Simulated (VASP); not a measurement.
# MgF2 (Sellaite): NMR shieldings

Wanted: the shieldings and field gradients at the nuclei of MgF2 (Sellaite). The cell is of the rutile type, one of the forms listed for this formula, which need not be the common one. The start is a cell from a database of measured crystal structures.

Method: PBE; plane waves and PAW (Mg, F), in the first sound run; inputs show where later runs differ, in VASP 6.6.1.

## Step 1: The starting structure

Symmetry: P4_2/mnm, No. 136, tetragonal system. The conventional cell has a = 4.625 Å, b = 4.625 Å, c = 3.052 Å, α = 90.00°, β = 90.00°, γ = 90.00°. Nearest to Mg lie 6 F at 1.98 to 2.00 Å. Nearest to F lie 3 Mg at 1.98 to 2.00 Å. Farther neighbours and most contacts between anions are not listed.

Structure file:

```cif
data_structure
_symmetry_space_group_name_H-M 'P4_2/mnm'
_symmetry_Int_Tables_number 136
_cell_length_a 4.6250
_cell_length_b 4.6250
_cell_length_c 3.0520
_cell_angle_alpha 90.000
_cell_angle_beta 90.000
_cell_angle_gamma 90.000
_cell_volume 65.28
loop_
_atom_site_label
_atom_site_type_symbol
_atom_site_symmetry_multiplicity
_atom_site_Wyckoff_symbol
_atom_site_fract_x
_atom_site_fract_y
_atom_site_fract_z
_atom_site_occupancy
Mg1 Mg 2 a 0.50000 0.50000 0.50000 1
F1 F 4 f 0.80300 0.19700 0.50000 1
```

## Step 2: Ground state

A ground-state run shows first whether the cell has a gap, which the next steps need; its size sets how fine their mesh has to be.

Contents of INCAR:

```
SYSTEM = MgF2
PREC = Accurate
ENCUT = 520
EDIFF = 1E-07
NELM = 100
ISMEAR = 0
SIGMA = 0.01
LREAL = .FALSE.
ALGO = Normal
GGA = PE
NBANDS = 22
LORBIT = 11
LWAVE = .FALSE.
LCHARG = .FALSE.
KPAR = 2
```

Contents of POSCAR:

```
MgF2
1.0
    4.6250000000      0.0000000000      0.0000000000
    0.0000000000      4.6250000000      0.0000000000
    0.0000000000      0.0000000000      3.0520000000
Mg F
2 4
Direct
    0.5000000000      0.5000000000      0.5000000000
    0.0000000000      0.0000000000      0.0000000000
    0.8030000000      0.1970000000      0.5000000000
    0.6970000000      0.6970000000      0.0000000000
    0.1970000000      0.8030000000      0.5000000000
    0.3030000000      0.3030000000      0.0000000000
```

Contents of KPOINTS:

```
Automatic mesh
0
Gamma
4 4 6
0 0 0
```

Potentials, in the order of the species: Mg and F (PBE family, release 64).

On the command line:

```console
$ mpirun -np 2 vasp_std
```

Log:

```text
[banner, memory and clock lines left out]
running    2 mpi-ranks, on    1 nodes
 distrk:  each k-point on    1 cores,    2 groups
 distr:  one band on    1 cores,    1 groups

 POSCAR found type information on POSCAR MgF
 POSCAR found :  2 types and       6 ions
 LDA part: xc-table for (Slater+PW92), standard interpolation
 POSCAR, INCAR and KPOINTS ok, starting setup
 FFT: planning ... GRIDC
 FFT: planning ... GRID_SOFT
 FFT: planning ... GRID
 WAVECAR not read
 entering main loop
       N       E                     dE             d eps       ncg     rms          rms(c)
DAV:   1     0.187090269891E+03    0.18709E+03   -0.17840E+04  1080   0.135E+03
DAV:   2    -0.252999706064E+02   -0.21239E+03   -0.20494E+03  1356   0.315E+02
DAV:   3    -0.340460237377E+02   -0.87461E+01   -0.87216E+01  1290   0.645E+01
DAV:   4    -0.340969211818E+02   -0.50897E-01   -0.50895E-01  1182   0.563E+00
DAV:   5    -0.340972024417E+02   -0.28126E-03   -0.28124E-03  1284   0.415E-01    0.101E+01
DAV:   6    -0.314575921814E+02    0.26396E+01   -0.96763E+00  1212   0.233E+01    0.298E+00
DAV:   7    -0.314792261238E+02   -0.21634E-01   -0.11543E-01  1086   0.229E+00    0.190E+00
DAV:   8    -0.315095775626E+02   -0.30351E-01   -0.53767E-02  1176   0.252E+00    0.192E-01
DAV:   9    -0.315101858347E+02   -0.60827E-03   -0.35582E-03  1224   0.430E-01    0.781E-02
DAV:  10    -0.315104234845E+02   -0.23765E-03   -0.27061E-04  1182   0.145E-01    0.177E-02
DAV:  11    -0.315104224538E+02    0.10307E-05   -0.26042E-05  1254   0.413E-02    0.389E-03
DAV:  12    -0.315104230879E+02   -0.63415E-06   -0.29181E-06  1188   0.140E-02    0.305E-03
DAV:  13    -0.315104229335E+02    0.15442E-06   -0.81625E-07  1290   0.716E-03    0.562E-04
DAV:  14    -0.315104229376E+02   -0.41086E-08   -0.23285E-08   654   0.127E-03
   1 F= -.31510423E+02 E0= -.31510423E+02  d E =-.434570E-18
```

The job ended after 20 s (2 MPI ranks of AMD EPYC 7R43, shared host; peak memory 0.31 GiB).

The logs omit lines about the potential files and the build; timing stands in the text.

Parts of OUTCAR (step 2):

```text
ion  position               nearest neighbor table
   1  0.500  0.500  0.500-   3 1.98   5 1.98   4 2.00   6 2.00   4 2.00   6 2.00   2 3.61   2 3.61
                             2 3.61   2 3.61   2 3.61   2 3.61   2 3.61   2 3.61
   2  0.000  0.000  0.000-   4 1.98   6 1.98   5 2.00   3 2.00   3 2.00   5 2.00   1 3.61   1 3.61
                             1 3.61   1 3.61   1 3.61   1 3.61   1 3.61   1 3.61
   3  0.803  0.197  0.500-   1 1.98   2 2.00   2 2.00
   4  0.697  0.697  0.000-   2 1.98   1 2.00   1 2.00
   5  0.197  0.803  0.500-   1 1.98   2 2.00   2 2.00
   6  0.303  0.303  0.000-   2 1.98   1 2.00   1 2.00

  LATTYP: Found a simple tetragonal cell.
 ALAT       =     4.6250000000
 C/A-ratio  =     0.6598918919

 Subroutine GETGRP returns: Found 16 space group operations
 (whereof  8 operations were pure point group operations)

The static configuration has the point symmetry D_2h.
 The point group associated with its full space group is D_4h.

 Found     24 irreducible k-points:

   k-points           NKPTS =     24   k-points in BZ     NKDIM =     24   number of bands    NBANDS=     22

   dimension x,y,z NGX =    36 NGY =   36 NGZ =   24
   dimension x,y,z NGXF=    72 NGYF=   72 NGZF=   48

   ENCUT  =  520.0 eV  38.22 Ry    6.18 a.u.   8.60  8.60  5.67*2*pi/ulx,y,z

   NELECT =      32.0000    total number of electrons

 k-points in reciprocal lattice and weights: Automatic mesh
   0.00000000  0.00000000  0.00000000       0.010
   0.25000000  0.00000000  0.00000000       0.042
   0.50000000  0.00000000  0.00000000       0.021
   0.25000000  0.25000000  0.00000000       0.042
   0.50000000  0.25000000  0.00000000       0.042
   0.50000000  0.50000000  0.00000000       0.010
   0.00000000  0.00000000  0.16666667       0.021
   0.25000000  0.00000000  0.16666667       0.083
   0.50000000  0.00000000  0.16666667       0.042
[...]
0.50000000  0.25000000  0.50000000       0.042
   0.50000000  0.50000000  0.50000000       0.010

 average (electrostatic) potential at core
       1 -37.9997       2 -37.9997       3 -77.4166       4 -77.4166       5 -77.4166
       6 -77.4166

 E-fermi :  -1.1489

 k-point     1 :       0.0000    0.0000    0.0000
  band No.  band energies     occupation
    ...
     12      -2.4353      2.00000
     13      -1.9396      2.00000
     14      -1.5288      2.00000
     15      -1.5288      2.00000
     16      -1.2060      2.00000
     17       5.8851      0.00000
     18      11.0392      0.00000
     19      11.0392      0.00000
     20      12.5186      0.00000
     21      13.2522      0.00000
    ...

 k-point     2 :       0.2500    0.0000    0.0000
  band No.  band energies     occupation
    ...
     12      -2.3639      2.00000
     13      -2.0334      2.00000
     14      -2.0129      2.00000
     15      -1.5708      2.00000
     16      -1.3521      2.00000
     17       6.6291      0.00000
     18      10.0576      0.00000
     19      11.4287      0.00000
     20      12.6698      0.00000
     21      13.8137      0.00000
    ...

 k-point     3 :       0.5000    0.0000    0.0000
  band No.  band energies     occupation
    ...
     12      -2.5876      2.00000
     13      -2.1894      2.00000
     14      -2.1894      2.00000
     15      -1.5845      2.00000
     16      -1.5845      2.00000
     17       8.2939      0.00000
     18       8.2939      0.00000
     19      12.2915      0.00000
     20      12.2915      0.00000
     21      14.3441      0.00000
    ...

  Total        1.4689354      1.4689354      1.5647398      0.0000000      0.0000000      0.0000000
  in kB       36.0500011     36.0500011     38.4011911      0.0000000      0.0000000      0.0000000
  external PRESSURE =      36.8337311 kB  Pullay stress =       0.0000000 kB

  energy-cutoff  :      520.00
  volume of cell :       65.28
      direct lattice vectors                 reciprocal lattice vectors
     4.625000000  0.000000000  0.000000000     0.216216216  0.000000000  0.000000000
     0.000000000  4.625000000  0.000000000     0.000000000  0.216216216  0.000000000
     0.000000000  0.000000000  3.052000000     0.000000000  0.000000000  0.327653997

 POSITION                                       TOTAL-FORCE (eV/Angst)
 -----------------------------------------------------------------------------------
      2.31250      2.31250      1.52600         0.000000      0.000000      0.000000
      0.00000      0.00000      0.00000         0.000000      0.000000      0.000000
      3.71387      0.91113      1.52600        -0.015334      0.015334      0.000000
      3.22363      3.22363      0.00000         0.015334      0.015334      0.000000
      0.91113      3.71387      1.52600         0.015334     -0.015334      0.000000
      1.40137      1.40137      0.00000        -0.015334     -0.015334      0.000000
 -----------------------------------------------------------------------------------
    total drift:                                0.000000     -0.000000     -0.000000

  FREE ENERGIE OF THE ION-ELECTRON SYSTEM (eV)
  ---------------------------------------------------
  free  energy   TOTEN  =       -31.5104229376 eV

  energy  without entropy=      -31.5104229376  energy(sigma->0) =      -31.51042294

 total charge
# of ion       s       p       d       tot
------------------------------------------
    1        0.125   0.158   0.077   0.360
    2        0.125   0.158   0.077   0.360
    3        1.731   4.432   0.000   6.164
    4        1.731   4.432   0.000   6.164
    5        1.731   4.432   0.000   6.164
    6        1.731   4.432   0.000   6.164
--------------------------------------------------
tot          7.174  18.046   0.155  25.375

[... 3 further parts left out ...]
```

The gap is read on the k-mesh alone, so it is an upper bound where the band edges lie off the mesh.

A gap read on the k-mesh alone can miss the band edges.

Numbers from this step:

```
free energy (TOTEN)            : -31.51 eV
Fermi energy                   : -1.149 eV
pressure                       : 3.683 GPa
gap on the k-mesh              : 7.091 eV
least direct gap on the k-mesh : 7.091 eV
```

The cell has a gap of 7.09 eV on this mesh and a pressure of +3.7 GPa, which holds the misfit of the given cell and coordinates with this functional, and any error of cutoff, mesh and data sets.

(Part 1 of 5 ends here.)

[Lines on the potential files, build, host, timing and source positions are cut from VASP's logs without a mark.]

[Logs are printed without paths, hosts, clocks, repeated set-up lines and the standing remarks that a program may print on its own settings, such as how far it seeks lower states.]

[Hosts, paths, dates, database ids (printed as entryN), source tags and the programs' standing remarks are cut or masked in the printed files.]
